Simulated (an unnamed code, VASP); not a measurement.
## TaS2: VASP beside the unnamed code

Wanted: the spread between two codes on one cell, functional and k mesh. The cell is taken from a series of runs on this material, whose earlier steps may have relaxed, scaled, displaced or heated it; both programs get it as it stands.

Main program and level: unnamed code; plane waves, with VASP 6.6.1 beside it; PBE with D3(BJ).

## Step 1: The starting structure

The structure is trigonal, space group P-3m1 (No. 164). Conventional cell: a = 3.329 Å, b = 3.329 Å, c = 5.788 Å, α = 90.00°, β = 90.00°, γ = 120.00°. Ta has 6 S at 2.47 Å nearest. Nearest to S lie 3 Ta at 2.47 Å. Farther neighbours and most contacts between anions are not listed.

## Step 2: unnamed code: zone-centre phonons, PBE with D3(BJ)

The unnamed code runs on its PAW soft_1 files.

Second derivatives magnify differences that forces hide, and they need a tight electronic threshold.

File input.yaml:

```yaml
crystal:
  lattice:
    - [3.3285593591, 0.0, 0.0]
    - [-1.6642796796, 2.882616963, 0.0]
    - [0.0, 0.0, 5.7875381325]
  atoms:
    - { symbol: Ta, position: [0.0, 0.0, 0.0] }
    - { symbol: S, position: [0.3333333333, 0.6666666667, 0.2669237712] }
    - { symbol: S, position: [0.6666666667, 0.3333333333, 0.7330762288] }
kpoints:
  mp_grid: { grid: [15, 15, 8] }
hamiltonian:
  xc: pbe
  dispersion: d3bj
  pseudopotentials: { kind: paw, paw: { folder: soft_1 } }
scf:
  occupations: { method: methfessel_paxton, width: 0.2 }
output:
  eigenvalues: true
phonons:
  method: dfpt
```

Run with:

```
dft run input.yaml --threads 4 --pin off --max-ram 16384MiB --backend cpu --events-out ev --progress --plain --runs-dir out
```

Numbers of over 12 decimals in the logs are rounded to 6 here.

Log:

```text
Engine: dft, aarch64-unknown-linux-gnu
Pseudopotentials: kind: paw
Pseudopotential: Ta, paw, valence charge 13, recommended cutoff 420 eV (normal), soft_1/Ta.paw
Pseudopotential: S, paw, valence charge 6, recommended cutoff 420 eV (normal), soft_1/S.paw
Functional definition: PBE
  parameter kappa = 0.804
  parameter beta = 0.066725
  exchange = pbe_x(kappa = kappa, mu = beta*pi^2/3)
  correlation = pbe_c(beta = beta)
Crystal: 3 atoms, lattice volume = 55.531 Å³
Basis set: ecut = 420 eV, 1111 PW (Γ), exchange–correlation on 48×48×80 points (8 copies of the dense FFT grid, shifted against one another)
Bands: 17, of which v1, the nominal top of the filled ones, is band 13 counted from 1 (12 counted from 0)
Symmetry: 12 space group operations
k-points: 488 of 1800 (irreducible under 2 space group operations, time reversal used)
Non-local potential: Ta, projectors of the file, l = 0: 3, l = 1: 2, l = 2: 2, l = 3: 1
Non-local potential: S, projectors of the file, l = 0: 2, l = 1: 2, l = 2: 1
PAW form: soft (Blöchl's): semilocal exchange-correlation on the pseudo side does not see the compensation charge
PAW one-centre angular grid: Ta, 590 points (default); XC on 64 Gauss nodes
PAW one-centre angular grid: S, 110 points (default); XC on 64 Gauss nodes
Initial density: superposition of atomic densities (chi_scale 0.1, normalization cell, long waves kept (reshape's long-wave potential 0.07 eV rms))
Initial wavefunctions: pseudopotential atomic-orbital guess
Functional: x = pbe(κ = 0.804, μ = 0.219515), c = pbe(β = 0.066725)
SCF iter   1: F=—  HF=-11743.075148 eV  |F-HF|=—  |Δ(HF+E_count)|=         —  Δρ=5.75e-2  dr2=7.55e0  ethr=3.10e-3  ⟨swp⟩=5.9  Hψ=48249  notcnv=0
preconditioner: auto → Kerker (q_TF=auto, 2.388 Å⁻¹)  [metal: Δε(μ)=0.023 eV  Ē_g=8.494 eV  σ=0.200 eV  W_gap=0.10  n_scr=10 (ndim 8)  ℏωp=20.5 eV  f_vac=0.000  D(μ)=1.73/eV (n_scr^D=10)]
SCF iter   2: F=—  HF=-11742.260697 eV  |F-HF|=—  |Δ(HF+E_count)|=   8.14e-1  S|Δr|=    0.00e0  Δρ=3.42e-2  dr2=3.17e0  ethr=3.10e-3  ⟨swp⟩=2.9  Hψ=14682  notcnv=0
SCF iter   3: F=—  HF=-11741.684782 eV  |F-HF|=—  |Δ(HF+E_count)|=   5.76e-1  S|Δr|=    0.00e0  Δρ=8.41e-3  dr2=6.97e-2  ethr=3.10e-3  ⟨swp⟩=3.1  Hψ=15195  notcnv=0
SCF iter   4: F=—  HF=-11741.680064 eV  |F-HF|=—  |Δ(HF+E_count)|=   4.72e-3  S|Δr|=    0.00e0  Δρ=2.17e-3  dr2=6.82e-3  ethr=2.79e-4  ⟨swp⟩=2.4  Hψ=14705  notcnv=0
SCF iter   5: F=—  HF=-11741.680615 eV  |F-HF|=—  |Δ(HF+E_count)|=   5.51e-4  S|Δr|=    0.00e0  Δρ=9.80e-4  dr2=8.80e-4  ethr=2.73e-5  ⟨swp⟩=2.0  Hψ=11163  notcnv=0
SCF iter   6: F=—  HF=-11741.681107 eV  |F-HF|=—  |Δ(HF+E_count)|=   4.91e-4  S|Δr|=    0.00e0  Δρ=1.89e-4  dr2=2.92e-5  ethr=3.52e-6  ⟨swp⟩=2.0  Hψ=12571  notcnv=0
SCF iter   7: F=—  HF=-11741.681137 eV  |F-HF|=—  |Δ(HF+E_count)|=   3.06e-5  S|Δr|=    0.00e0  Δρ=4.96e-5  dr2=1.82e-6  ethr=1.17e-7  ⟨swp⟩=2.1  Hψ=12312  notcnv=0
SCF iter   8: F=—  HF=-11741.681141 eV  |F-HF|=—  |Δ(HF+E_count)|=   4.13e-6  S|Δr|=    0.00e0  Δρ=1.67e-5  dr2=1.96e-7  ethr=7.29e-9  ⟨swp⟩=2.0  Hψ=12565  notcnv=0
SCF iter   9: F=—  HF=-11741.681141 eV  |F-HF|=—  |Δ(HF+E_count)|=   2.02e-7  S|Δr|=    0.00e0  Δρ=3.51e-6  dr2=9.33e-9  ethr=7.82e-10  ⟨swp⟩=2.0  Hψ=12160  notcnv=0
SCF iter  10: F=—  HF=-11741.681141 eV  |F-HF|=—  |Δ(HF+E_count)|=   1.60e-9  S|Δr|=    0.00e0  Δρ=5.86e-7  dr2=2.12e-10  ethr=3.73e-11  ⟨swp⟩=2.1  Hψ=12213  notcnv=0
SCF iter  11: F=—  HF=-11741.681141 eV  |F-HF|=—  |Δ(HF+E_count)|=  1.95e-10  S|Δr|=    0.00e0  Δρ=1.69e-7  dr2=1.49e-11  ethr=1.00e-12  ⟨swp⟩=2.3  Hψ=13653  notcnv=0
SCF iter  12: F=-11741.681141 eV  HF=-11741.681141 eV  |F-HF|=1.82e-12  |Δ(HF+E_count)|=  1.09e-11  S|Δr|=    0.00e0  Δρ=3.36e-8  dr2=5.09e-13  ethr=1.00e-12  ⟨swp⟩=6.9  Hψ=38617  notcnv=0
the search or the solves at the SCF's close seem to have found levels that the self-consistency loop had missed (the run counts 1). By its estimate they hold under 1e-12 electrons; where the run keeps them, the occupations were computed again with them
SCF 1 converged in 12 iterations: F = -11741.681141 eV  dr2 = 5.09e-13
  greatest PAW one-centre occupation: 0.999 electrons in one spin orbital (limit 2), on the Ta atom at site 0 (counted from 0), in its partial waves of l = 0
DFPT response loops at Γ: preconditioner auto → Kerker (q_TF=auto, 2.388 Å⁻¹) (partly filled bands, converged f_vac=0.004); β = 1.00, the filter's whole step (`scf.mixing.beta` (0.50) is not read by the response loops under this deck's `scf.mixing.preconditioner`; to damp them name `kerker` or `kerker_dos`, under which they read `scf.mixing.beta`, and type it under 1.00, their step now; both keys bind the ground state too); Broyden in place of MSR1
SCF converged after 12 iterations
Stability not checked: this state was not tested for a lower state beside it, because cold or Methfessel-Paxton smearing, or corrected tetrahedra, fill the levels in a way that the test cannot read (fill_not_monotonic; see scf.lower_state_search)
Free energy (F): -11741.681141 eV
Harris-Foulkes:  -11741.681141 eV  (|F-HF|=1.82e-12)
Internal energy: -11741.680475 eV  (E = F + TS)
E sigma→0 (E₀):  -11741.680975 eV
Entropy (-TS):   -0.000667 eV (-0.222 meV/atom)
Fermi energy:    11.067756 eV
--- Per-component energies (eV) ---
  E_band       = -174.717996
  E_kinetic    = 604.653710
  E_local      = -1298.414998  (includes V_loc(G=0)·N_el)
  E_nonlocal   = 58.487491
  E_hartree    = 491.424094
  E_xc         = -499.464208
  E_vxc        = -399.649460  (∫ρ·V_xc dr)
  E_paw        = -9521.912437  (= ΣΔE_a)
  E_vpaw       = -122.643018  (= ΣTr[D̂ρ^β])
  E_aug_tail   = 0.000097  (compensation charges beyond the density's cutoff)
  E_ewald      = -1575.176548
  E_disp       = -1.277676  (pairwise vdW)
  E_smearing   = -0.000667  (= −TS)
  E_closure    = -0.000000  (closes the sum)
  Σ components = -11741.681141   (vs F -11741.681141, Δ=0.00e0)
--- Band table (eV; the first three rows and the last of 488) ---
  k-point 0: bands = [... 9 lower, 9.9481, 10.4555, 10.4555, 11.0140, 11.2631, 11.2631, 14.7516, 14.7516]
  k-point 1: bands = [... 9 lower, 9.4239, 10.4205, 10.4205, 11.2572, 11.2572, 11.3751, 14.8316, 14.8316]
  k-point 2: bands = [... 9 lower, 8.5307, 10.3383, 10.3383, 11.2427, 11.2427, 11.8124, 15.0297, 15.0297]
  k-point 487: bands = [... 9 lower, 7.0864, 7.2604, 8.3115, 11.7686, 12.3483, 14.0680, 14.6807, 16.6575]
--- Phonons (Γ-DFPT): 4 representative perturbations + reference, on 488 of 1800 k-points (Σ response iterations 12) ---
  k mesh reduced under 2 symmetry operations, with k and −k counted as one. Each operation leaves every solved perturbation unchanged. A smaller set is not used because it would not reduce the number of displacements times k-points to solve
  ASR residual: 1.698e-5 → 0.000e0 eV/Å²; symmetrization residual: 9.575e-6 eV/Å²
  pairwise dispersion correction: d3bj (s6 = 1.0, s8 = 0.7875, a1 = 0.4289, a2_bohr = 4.4407), with the weights of each atom's references fixed at the reference crystal's, and the forces and stress that the weights' published response gives there kept as a pressure on the atom's counted neighbours (hamiltonian.dispersion)
  ASR residual per site (eV/Å²): 1.70e-5 1.43e-5 1.43e-5
  Γ frequencies (cm⁻¹): 0.00 0.00 0.00 228.08 228.08 266.36 266.36 374.67 375.82
  non-analytic LO–TO correction: not included (Born effective charges unavailable; polar crystals: no LO–TO splitting at Γ)
```

Elapsed: 45 s, on 4 threads of Arm Neoverse V1, shared host; peak memory 1.4 GiB.

[end of part 1 of 2]

[Lines on the potential files, build, host, timing and source positions are cut from VASP's logs without a mark.]

[Logs are printed without paths, hosts, clocks, repeated set-up lines and the standing remarks that a program may print on its own settings, such as how far it seeks lower states.]

[Hosts, paths, dates, database ids (printed as entryN), source tags and the programs' standing remarks are cut or masked in the printed files.]

[VASP runs that did not converge can be left out without a line of their own.]
